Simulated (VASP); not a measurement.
# Which magnetic order does CuSiO3 take?, part 2 of 3

Wanted: the lowest of several collinear orders of CuSiO3. The start is a computed cell from the Materials Project.

VASP 6.6.1, plane waves and PAW; the level of theory is named at each step.

Still holding for the runs below: The magnetic state follows from one typed start and may not be the lowest.

So far, largest spin moment in the PAW sphere (μB): step 2 (magnetic order, 10 atoms, start order ferro) 0.75.

## 3. Magnetic order, 20 atoms, start order antiferro q=(0,0,1/2)

This step: PBE, DFT+U (Cu d 6 eV), spin-polarised, from moments of both signs; plane waves and PAW (Si, Cu, O) (VASP 6.6.1).

System of this step: CuSiO3. The structure is orthorhombic, space group Pmma (No. 51). The conventional cell has a = 8.958 Å, b = 2.860 Å, c = 4.918 Å, α = 90.00°, β = 90.00°, γ = 90.00°. Si has 4 O at 1.64 to 1.67 Å nearest. Cu has 4 O at 1.93 Å nearest. Nearest to O lie 1 Si at 1.64 Å and 2 Cu at 1.93 Å. Nearest to O lie 2 Si at 1.67 Å. Farther neighbours and most contacts between anions are not listed.

File INCAR:

```
SYSTEM = CuSiO3
PREC = Normal
ENCUT = 480
EDIFF = 1E-06
NELM = 150
ISMEAR = -1
SIGMA = 0.02
LREAL = Auto
ALGO = Normal
GGA = PE
NBANDS = 86
ISPIN = 2
MAGMOM = 0 0 0 0 1 -1 1 -1 0 0 0 0 0 0 0 0 0 0 0 0
LDAU = .TRUE.
LDAUTYPE = 2
LDAUL = -1 2 -1
LDAUU = 0 6 0
LDAUJ = 0 0 0
LDAUPRINT = 1
LASPH = .TRUE.
LMAXMIX = 4
LORBIT = 11
LWAVE = .FALSE.
LCHARG = .TRUE.
KPAR = 4
AMIX = 0.2
BMIX = 1E-04
AMIX_MAG = 0.8
BMIX_MAG = 1E-04
```

File POSCAR:

```
CuSiO3
1.0
    8.9581390000      0.0000000000      0.0000000000
    0.0000000000      2.8602530000      0.0000000000
    0.0000000000      0.0000000000      9.8364720000
Si Cu O
4 4 12
Direct
    0.7500000000      0.5000000000      0.4389295000
    0.7500000000      0.5000000000      0.9389295000
    0.2500000000      0.5000000000      0.0610705000
    0.2500000000      0.5000000000      0.5610705000
    0.5000000000      0.0000000000      0.2500000000
    0.5000000000      0.0000000000      0.7500000000
    0.0000000000      0.0000000000      0.2500000000
    0.0000000000      0.0000000000      0.7500000000
    0.5972540000      0.5000000000      0.3478285000
    0.5972540000      0.5000000000      0.8478285000
    0.4027460000      0.5000000000      0.1521715000
    0.4027460000      0.5000000000      0.6521715000
    0.9027460000      0.5000000000      0.3478285000
    0.9027460000      0.5000000000      0.8478285000
    0.0972540000      0.5000000000      0.1521715000
    0.0972540000      0.5000000000      0.6521715000
    0.2500000000      0.0000000000      0.4726160000
    0.2500000000      0.0000000000      0.9726160000
    0.7500000000      0.0000000000      0.0273840000
    0.7500000000      0.0000000000      0.5273840000
```

File KPOINTS:

```
Automatic mesh
0
Gamma
4 10 3
0 0 0
```

PAW data sets: Si, Cu and O (PBE family, release 64).

Launch:

```bash
mpirun -np 4 vasp_std
```

Output:

```text
[banner, memory and clock lines left out]
running    4 mpi-ranks, on    1 nodes
 distrk:  each k-point on    1 cores,    4 groups
 distr:  one band on    1 cores,    1 groups

 POSCAR found type information on POSCAR SiCuO
 POSCAR found :  3 types and      20 ions
 LDA part: xc-table for (Slater+PW92), standard interpolation
 POSCAR, INCAR and KPOINTS ok, starting setup
 FFT: planning ... GRIDC
 FFT: planning ... GRID_SOFT
 FFT: planning ... GRID
 WAVECAR not read
 entering main loop
       N       E                     dE             d eps       ncg     rms          rms(c)
DAV:   1     0.179462659689E+04    0.17946E+04   -0.55367E+04 12440   0.174E+03
DAV:   2     0.235467183424E+03   -0.15592E+04   -0.14183E+04 13568   0.495E+02
DAV:   3    -0.109666076259E+03   -0.34513E+03   -0.32891E+03 13318   0.242E+02
DAV:   4    -0.144766747929E+03   -0.35101E+02   -0.34544E+02 18488   0.831E+01
DAV:   5    -0.145900294285E+03   -0.11335E+01   -0.11286E+01 19192   0.163E+01    0.350E+01
DAV:   6    -0.130027919731E+03    0.15872E+02   -0.36305E+01 20000   0.646E+01    0.198E+01
DAV:   7    -0.126955579887E+03    0.30723E+01   -0.26373E+01 21536   0.693E+01    0.100E+01
DAV:   8    -0.127281110589E+03   -0.32553E+00   -0.64412E+00 19142   0.431E+01    0.630E+00
DAV:   9    -0.127471087291E+03   -0.18998E+00   -0.57105E-01 20232   0.991E+00    0.369E+00
DAV:  10    -0.127514083966E+03   -0.42997E-01   -0.43075E-01 18968   0.192E+01    0.123E+00
DAV:  11    -0.127530201519E+03   -0.16118E-01   -0.19348E-01 18528   0.325E+00    0.556E-01
DAV:  12    -0.127531760486E+03   -0.15590E-02   -0.16466E-02 21864   0.144E+00    0.368E-01
DAV:  13    -0.127532152374E+03   -0.39189E-03   -0.82877E-03 19664   0.671E-01    0.190E-01
DAV:  14    -0.127532536589E+03   -0.38421E-03   -0.10364E-03 19760   0.450E-01    0.861E-02
DAV:  15    -0.127532609642E+03   -0.73054E-04   -0.45963E-04 19584   0.306E-01    0.327E-02
DAV:  16    -0.127532592439E+03    0.17203E-04   -0.18498E-04 16098   0.715E-02    0.174E-02
DAV:  17    -0.127532603464E+03   -0.11025E-04   -0.21028E-05 18240   0.353E-02    0.724E-03
DAV:  18    -0.127532605267E+03   -0.18024E-05   -0.30749E-06 12572   0.153E-02    0.487E-03
DAV:  19    -0.127532605904E+03   -0.63745E-06   -0.14669E-06  8370   0.121E-02
   1 F= -.12753261E+03 E0= -.12753261E+03  d E =-.330117E-11  mag=    -0.0000
```

Elapsed: 2.1 min, on 4 MPI ranks of Intel Xeon 6975P-C (Granite Rapids), shared host; peak memory 3.2 GiB.

Parts of OUTCAR (step 3):

```text
  LATTYP: Found a simple orthorhombic cell.
 ALAT       =     2.8602530000
 B/A-ratio  =     3.1319393774
 C/A-ratio  =     3.4390216530

 Found     36 irreducible k-points:

   k-points           NKPTS =     36   k-points in BZ     NKDIM =     36   number of bands    NBANDS=     86

   dimension x,y,z NGX =    48 NGY =   16 NGZ =   54
   dimension x,y,z NGXF=    96 NGYF=   32 NGZF=  108

   ENCUT  =  480.0 eV  35.28 Ry    5.94 a.u.  16.00  5.11 17.57*2*pi/ulx,y,z

   NELECT =     132.0000    total number of electrons

atom =   5  type =  2  l = 2

 onsite density matrix

spin component  1

  1.0065  0.0293  0.0000 -0.0000 -0.0000
  0.0293  1.0106  0.0000 -0.0000  0.0000
  0.0000  0.0000  0.9796  0.0018  0.0008
 -0.0000 -0.0000  0.0018  0.9735  0.0045
 -0.0000  0.0000  0.0008  0.0045  0.9783

spin component  2

  0.6517 -0.3428 -0.0000  0.0000 -0.0000
 -0.3428  0.6176 -0.0000  0.0000 -0.0000
 -0.0000 -0.0000  0.9784  0.0024  0.0008
  0.0000  0.0000  0.0024  0.9705  0.0059
 -0.0000 -0.0000  0.0008  0.0059  0.9768

 occupancies and eigenvectors

  o =  0.2915  v =  0.0000  0.0000  0.0000  0.0000  0.0000  0.6893  0.7245  0.0000 -0.0000  0.0000      0.0000  0.0000  0.0000  0.0000  0.0000  0.0000  0.0000  0.0000  0.0000  0.0000
  o =  0.9667  v =  0.0000  0.0000  0.0000  0.0000  0.0000  0.0000  0.0000 -0.1424  0.8591 -0.4916      0.0000  0.0000  0.0000  0.0000  0.0000  0.0000  0.0000  0.0000  0.0000  0.0000
  o =  0.9707  v =  0.0000 -0.0000  0.1268 -0.8621  0.4907  0.0000  0.0000  0.0000  0.0000  0.0000      0.0000  0.0000  0.0000  0.0000  0.0000  0.0000  0.0000  0.0000  0.0000  0.0000
  o =  0.9774  v =  0.0000  0.0000  0.0000  0.0000  0.0000  0.0000  0.0000  0.8274 -0.1692 -0.5354      0.0000  0.0000  0.0000  0.0000  0.0000  0.0000  0.0000  0.0000  0.0000  0.0000
  o =  0.9779  v =  0.0000  0.0000  0.0000  0.0000  0.0000 -0.7245  0.6893  0.0000 -0.0000  0.0000      0.0000  0.0000  0.0000  0.0000  0.0000  0.0000  0.0000  0.0000  0.0000  0.0000
  o =  0.9786  v =  0.0000  0.0000 -0.8176  0.1893  0.5438  0.0000  0.0000  0.0000  0.0000  0.0000      0.0000  0.0000  0.0000  0.0000  0.0000  0.0000  0.0000  0.0000  0.0000  0.0000
  o =  0.9792  v = -0.7312  0.6821  0.0000 -0.0000 -0.0000  0.0000  0.0000  0.0000  0.0000  0.0000      0.0000  0.0000  0.0000  0.0000  0.0000  0.0000  0.0000  0.0000  0.0000  0.0000
  o =  0.9816  v =  0.0000  0.0000  0.0000  0.0000  0.0000  0.0000 -0.0000  0.5432  0.4830  0.6867      0.0000  0.0000  0.0000  0.0000  0.0000  0.0000  0.0000  0.0000  0.0000  0.0000
  o =  0.9821  v =  0.0000  0.0000  0.5617  0.4701  0.6808  0.0000  0.0000  0.0000  0.0000  0.0000      0.0000  0.0000  0.0000  0.0000  0.0000  0.0000  0.0000  0.0000  0.0000  0.0000
  o =  1.0379  v = -0.6821 -0.7312 -0.0000  0.0000  0.0000  0.0000  0.0000  0.0000  0.0000  0.0000      0.0000  0.0000  0.0000  0.0000  0.0000  0.0000  0.0000  0.0000  0.0000  0.0000

atom =   6  type =  2  l = 2

 onsite density matrix

spin component  1

  0.6517 -0.3428  0.0000  0.0000  0.0000
 -0.3428  0.6176 -0.0000  0.0000 -0.0000
  0.0000 -0.0000  0.9784  0.0024  0.0008
  0.0000  0.0000  0.0024  0.9705  0.0059
  0.0000 -0.0000  0.0008  0.0059  0.9768

spin component  2

 occupancies and eigenvectors

  o =  0.2915  v =  0.6893  0.7245 -0.0000 -0.0000 -0.0000  0.0000  0.0000  0.0000  0.0000  0.0000      0.0000  0.0000  0.0000  0.0000  0.0000  0.0000  0.0000  0.0000  0.0000  0.0000
  o =  0.9667  v =  0.0000 -0.0000  0.1424 -0.8591  0.4916  0.0000  0.0000  0.0000  0.0000  0.0000      0.0000  0.0000  0.0000  0.0000  0.0000  0.0000  0.0000  0.0000  0.0000  0.0000
  o =  0.9707  v =  0.0000  0.0000  0.0000  0.0000  0.0000  0.0000 -0.0000  0.1268 -0.8621  0.4907      0.0000  0.0000  0.0000  0.0000  0.0000  0.0000  0.0000  0.0000  0.0000  0.0000
  o =  0.9774  v =  0.0000  0.0000 -0.8274  0.1692  0.5354  0.0000  0.0000  0.0000  0.0000  0.0000      0.0000  0.0000  0.0000  0.0000  0.0000  0.0000  0.0000  0.0000  0.0000  0.0000
  o =  0.9779  v = -0.7245  0.6893 -0.0000 -0.0000 -0.0000  0.0000  0.0000  0.0000  0.0000  0.0000      0.0000  0.0000  0.0000  0.0000  0.0000  0.0000  0.0000  0.0000  0.0000  0.0000
  o =  0.9786  v =  0.0000  0.0000  0.0000  0.0000  0.0000  0.0000 -0.0000  0.8176 -0.1893 -0.5438      0.0000  0.0000  0.0000  0.0000  0.0000  0.0000  0.0000  0.0000  0.0000  0.0000
  o =  0.9792  v =  0.0000  0.0000  0.0000  0.0000  0.0000 -0.7312  0.6821  0.0000 -0.0000 -0.0000      0.0000  0.0000  0.0000  0.0000  0.0000  0.0000  0.0000  0.0000  0.0000  0.0000
  o =  0.9816  v =  0.0000 -0.0000 -0.5432 -0.4830 -0.6867  0.0000  0.0000  0.0000  0.0000  0.0000      0.0000  0.0000  0.0000  0.0000  0.0000  0.0000  0.0000  0.0000  0.0000  0.0000
  o =  0.9821  v =  0.0000  0.0000  0.0000  0.0000  0.0000  0.0000 -0.0000 -0.5617 -0.4701 -0.6808      0.0000  0.0000  0.0000  0.0000  0.0000  0.0000  0.0000  0.0000  0.0000  0.0000
  o =  1.0379  v =  0.0000  0.0000  0.0000  0.0000  0.0000 -0.6821 -0.7312 -0.0000  0.0000  0.0000      0.0000  0.0000  0.0000  0.0000  0.0000  0.0000  0.0000  0.0000  0.0000  0.0000

atom =   7  type =  2  l = 2

 onsite density matrix

spin component  1

  1.0065 -0.0293  0.0000  0.0000 -0.0000
 -0.0293  1.0106 -0.0000 -0.0000 -0.0000
  0.0000 -0.0000  0.9796 -0.0018  0.0008
  0.0000 -0.0000 -0.0018  0.9735 -0.0045
 -0.0000 -0.0000  0.0008 -0.0045  0.9783

spin component  2

[...]
70       7.5941      0.00000
     71       7.9757      0.00000
    ...

 k-point     2 :       0.2500    0.0000    0.0000
  band No.  band energies     occupation
    ...
     62       1.2985      1.00000
     63       1.5465      1.00000
     64       1.8226      1.00000
     65       2.1223      1.00000
     66       2.2846      1.00000
     67       5.1044      0.00000
     68       5.2449      0.00000
     69       6.1520      0.00000
     70       7.3482      0.00000
     71       8.0145      0.00000
    ...

 k-point     3 :       0.5000    0.0000    0.0000
  band No.  band energies     occupation
    ...
     62       1.2597      1.00000
     63       1.5849      1.00000
     64       1.5849      1.00000
     65       2.2062      1.00000
     66       2.2062      1.00000
     67       5.1750      0.00000
     68       5.1750      0.00000
     69       6.7251      0.00000
     70       6.7251      0.00000
     71       8.1106      0.00000
    ...

 k-point     4 :       0.0000    0.1000    0.0000
  band No.  band energies     occupation
    ...
     62       1.1151      1.00000
     63       1.6415      1.00000
     64       1.8308      1.00000
     65       1.8846      1.00000
     66       2.1497      1.00000
     67       4.8792      0.00000
     68       5.1631      0.00000
     69       6.3639      0.00000
     70       7.9559      0.00000
     71       8.3520      0.00000
    ...

  Total       -1.6207835     -2.3144114     -0.9503738      0.0000000      0.0000000      0.0000000
  in kB      -10.3032438    -14.7126035     -6.0414811      0.0000000      0.0000000      0.0000000
  external PRESSURE =     -10.3524428 kB  Pullay stress =       0.0000000 kB

  energy-cutoff  :      480.00
  volume of cell :      252.04
      direct lattice vectors                 reciprocal lattice vectors
     8.958139000  0.000000000  0.000000000     0.111630329  0.000000000  0.000000000
     0.000000000  2.860253000  0.000000000     0.000000000  0.349619422  0.000000000
     0.000000000  0.000000000  9.836472000     0.000000000  0.000000000  0.101662466

 POSITION                                       TOTAL-FORCE (eV/Angst)
 -----------------------------------------------------------------------------------
      6.71860      1.43013      4.31752         0.000000      0.000000     -0.136444
      6.71860      1.43013      9.23575         0.000000     -0.000000     -0.136444
      2.23953      1.43013      0.60072         0.000000     -0.000000      0.136444
      2.23953      1.43013      5.51895         0.000000     -0.000000      0.136444
      4.47907      0.00000      2.45912         0.000000     -0.000000     -0.000000
      4.47907      0.00000      7.37735         0.000000     -0.000000     -0.000000
      0.00000      0.00000      2.45912         0.000000     -0.000000     -0.000000
      0.00000      0.00000      7.37735         0.000000     -0.000000     -0.000000
      5.35028      1.43013      3.42141        -0.021721     -0.000000     -0.146964
      5.35028      1.43013      8.33964        -0.021721     -0.000000     -0.146964
      3.60785      1.43013      1.49683         0.021721     -0.000000      0.146964
      3.60785      1.43013      6.41507         0.021721     -0.000000      0.146964
      8.08692      1.43013      3.42141         0.021721      0.000000     -0.146964
      8.08692      1.43013      8.33964         0.021721      0.000000     -0.146964
      0.87121      1.43013      1.49683        -0.021721      0.000000      0.146964
      0.87121      1.43013      6.41507        -0.021721      0.000000      0.146964
      2.23953      0.00000      4.64887         0.000000     -0.000000     -0.139153
      2.23953      0.00000      9.56711         0.000000     -0.000000     -0.139153
      6.71860      0.00000      0.26936         0.000000     -0.000000      0.139153
      6.71860      0.00000      5.18760         0.000000     -0.000000      0.139153
 -----------------------------------------------------------------------------------
    total drift:                                0.000000     -0.000000     -0.000000

  FREE ENERGIE OF THE ION-ELECTRON SYSTEM (eV)
  ---------------------------------------------------
  free  energy   TOTEN  =      -127.5326059040 eV

  energy  without entropy=     -127.5326059040  energy(sigma->0) =     -127.53260590

 total charge
# of ion       s       p       d       tot
------------------------------------------
    1        0.652   0.959   0.000   1.611
    2        0.652   0.959   0.000   1.611
    3        0.652   0.959   0.000   1.611
    4        0.652   0.959   0.000   1.611
    5        0.358   0.389   9.123   9.869
    6        0.358   0.389   9.123   9.869
    7        0.358   0.389   9.123   9.869
    8        0.358   0.389   9.123   9.869
    9        1.553   3.581   0.000   5.133
   10        1.553   3.581   0.000   5.133
   11        1.553   3.581   0.000   5.133
   12        1.553   3.581   0.000   5.133
   13        1.553   3.581   0.000   5.133
   14        1.553   3.581   0.000   5.133
   15        1.553   3.581   0.000   5.133
   16        1.553   3.581   0.000   5.133
   17        1.557   3.614   0.000   5.171
   18        1.557   3.614   0.000   5.171
   19        1.557   3.614   0.000   5.171
   20        1.557   3.614   0.000   5.171
--------------------------------------------------
tot         22.684  48.497  36.490 107.671

 magnetization (x)
# of ion       s       p       d       tot
------------------------------------------
    1        0.002   0.007   0.000   0.009
    2       -0.002  -0.007   0.000  -0.009
    3        0.002   0.007   0.000   0.009
    4       -0.002  -0.007   0.000  -0.009
    5       -0.003  -0.001   0.753   0.749
    6        0.003   0.001  -0.753  -0.749
    7       -0.003  -0.001   0.753   0.749
    8        0.003   0.001  -0.753  -0.749
    9        0.011   0.089   0.000   0.099
   10       -0.011  -0.089   0.000  -0.099
   11        0.011   0.089   0.000   0.099
   12       -0.011  -0.089   0.000  -0.099
   13        0.011   0.089   0.000   0.099
   14       -0.011  -0.089   0.000  -0.099
   15        0.011   0.089   0.000   0.099
   16       -0.011  -0.089   0.000  -0.099
   17       -0.001  -0.014   0.000  -0.015
   18        0.001   0.014   0.000   0.015
   19       -0.001  -0.014   0.000  -0.015
   20        0.001   0.014   0.000   0.015
--------------------------------------------------
tot          0.000   0.000   0.000   0.000

[... 2 parts as in an earlier step ...]

[... 6 further parts left out ...]
[key lines of the parts left out:]
E-fermi :   2.7776
```

This step gave:

```
electronic cycles              : 19
electrons                      : 132
free energy (TOTEN)            : -127.5326 eV
Fermi energy                   : 2.778 eV
gap on the k-mesh              : 2.313 eV
least direct gap on the k-mesh : 2.723 eV
```

Spin moment in the PAW sphere by atom:

```tsv
atom	spin moment in the PAW sphere (μB)
Si1	0.009
Si2	-0.009
Si3	0.009
Si4	-0.009
Cu5	0.749
Cu6	-0.749
Cu7	0.749
Cu8	-0.749
O9	0.099
O10	-0.099
O11	0.099
O12	-0.099
O13	0.099
O14	-0.099
O15	0.099
O16	-0.099
O17	-0.015
O18	0.015
O19	-0.015
O20	0.015
```

Force by atom:

```tsv
atom	x (eV/Å)	y (eV/Å)	z (eV/Å)	size
Si1	0.000	0.000	-0.136	0.136
Si2	0.000	0.000	-0.136	0.136
Si3	0.000	0.000	0.136	0.136
Si4	0.000	0.000	0.136	0.136
Cu5	0.000	0.000	0.000	0.000
Cu6	0.000	0.000	0.000	0.000
Cu7	0.000	0.000	0.000	0.000
Cu8	0.000	0.000	0.000	0.000
O9	-0.022	0.000	-0.147	0.149
O10	-0.022	0.000	-0.147	0.149
O11	0.022	0.000	0.147	0.149
O12	0.022	0.000	0.147	0.149
O13	0.022	0.000	-0.147	0.149
O14	0.022	0.000	-0.147	0.149
O15	-0.022	0.000	0.147	0.149
O16	-0.022	0.000	0.147	0.149
O17	0.000	0.000	-0.139	0.139
O18	0.000	0.000	-0.139	0.139
O19	0.000	0.000	0.139	0.139
O20	0.000	0.000	0.139	0.139
```

Spin density in the ac plane at fractional y = 0.500, with atoms of Si and O within 0.2 Å of it.

Values in e/Å³, 13 rows by 16 columns, each cell a mean:
```
 0.00  0.00  0.00  0.00  0.00  0.00  0.00  0.00  0.00  0.00 -0.01  0.00  0.00 -0.01  0.00  0.00
 0.00  0.00  0.00  0.00  0.00  0.00  0.00  0.00 -0.01 -0.07 -0.03  0.00  0.00 -0.01 -0.07 -0.03
 0.00  0.00  0.00  0.00  0.00  0.00  0.00  0.00 -0.01 -0.09 -0.02  0.00  0.00  0.00 -0.07 -0.04
-0.01 -0.04 -0.01  0.00  0.00  0.00 -0.04 -0.02  0.00  0.00  0.00  0.00  0.00  0.00  0.00  0.00
-0.02 -0.11 -0.03  0.00  0.00 -0.01 -0.11 -0.05  0.00  0.00  0.00  0.00  0.00  0.00  0.00  0.00
 0.00  0.00 -0.01  0.00  0.00 -0.01  0.00  0.00  0.00  0.00  0.00  0.00  0.00  0.00  0.00  0.00
 0.00  0.00  0.00  0.00  0.00  0.00  0.00  0.00  0.00  0.00  0.00  0.00  0.00  0.00  0.00  0.00
 0.00  0.00  0.00  0.00  0.00  0.00  0.00  0.00  0.00  0.01  0.01  0.00  0.00  0.01  0.01  0.00
 0.00  0.00  0.00  0.00  0.00  0.00  0.00  0.00  0.02  0.14  0.03  0.00  0.00  0.01  0.12  0.06
 0.00  0.00  0.00  0.00  0.00  0.00  0.00  0.00  0.00  0.02  0.00  0.00  0.00  0.00  0.01  0.01
 0.02  0.13  0.03  0.00  0.00  0.00  0.11  0.06  0.00  0.00  0.00  0.00  0.00  0.00  0.00  0.00
 0.00  0.03  0.02  0.00  0.00  0.01  0.03  0.01  0.00  0.00  0.00  0.00  0.00  0.00  0.00  0.00
 0.00  0.00  0.00  0.00  0.00  0.00  0.00  0.00  0.00  0.00  0.00  0.00  0.00  0.00  0.00  0.00
```
Columns run along a (9.0 Å), rows up along c (9.8 Å). Atoms in or near the plane, at fractional coordinates: Si at (0.75, 0.44), Si at (0.75, 0.94), Si at (0.25, 0.06), Si at (0.25, 0.56), O at (0.60, 0.35), O at (0.60, 0.85), O at (0.40, 0.15), O at (0.40, 0.65), O at (0.90, 0.35), O at (0.90, 0.85), O at (0.10, 0.15), O at (0.10, 0.65).

Valence density in the ac plane at fractional y = 0.500, with atoms of Si and O within 0.2 Å of it. It is the smooth field of the valence electrons, not physical close to the nuclei.

Ten even steps from '0' (-0.1 e/Å³) to '9' (6.8 e/Å³), each cell a mean:
```
0000000000000000000000000
0000000000000011100001110
0000000000000156310013651
0000000000000289410014982
0000000000000145200002441
0000000000000001000000000
0121000001210000000000000
1486200026841000000000000
1597200026951000000000000
0132100012310000000000000
0000000000000000000000000
0000000000000000000000000
0000000000000000000000000
0000000000000011100001110
0000000000000156310013651
0000000000000289410014982
0000000000000145200002441
0000000000000001000000000
0121000001210000000000000
1486200026841000000000000
1597200026951000000000000
0132100012310000000000000
0000000000000000000000000
0000000000000000000000000
```
Columns run along a (9.0 Å), rows up along c (9.8 Å). Atoms in or near the plane, at fractional coordinates: Si at (0.75, 0.44), Si at (0.75, 0.94), Si at (0.25, 0.06), Si at (0.25, 0.56), O at (0.60, 0.35), O at (0.60, 0.85), O at (0.40, 0.15), O at (0.40, 0.65), O at (0.90, 0.35), O at (0.90, 0.85), O at (0.10, 0.15), O at (0.10, 0.65).

The largest moment at the end is 0.75 μB, and the moments of the cell sum to 0.00 μB.

(Continued in part 3 of 3.)

[Lines on the potential files, build, host, timing and source positions are cut from VASP's logs without a mark.]

[Logs are printed without paths, hosts, clocks, repeated set-up lines and the standing remarks that a program may print on its own settings, such as how far it seeks lower states.]

[Hosts, paths, dates, database ids (printed as entryN), source tags and the programs' standing remarks are cut or masked in the printed files.]

[Runs that stopped without an error message from VASP are left out.]

[In band tables of VASP the shares of atoms and orbitals are scaled to a sum of 1 inside the atoms' spheres.]
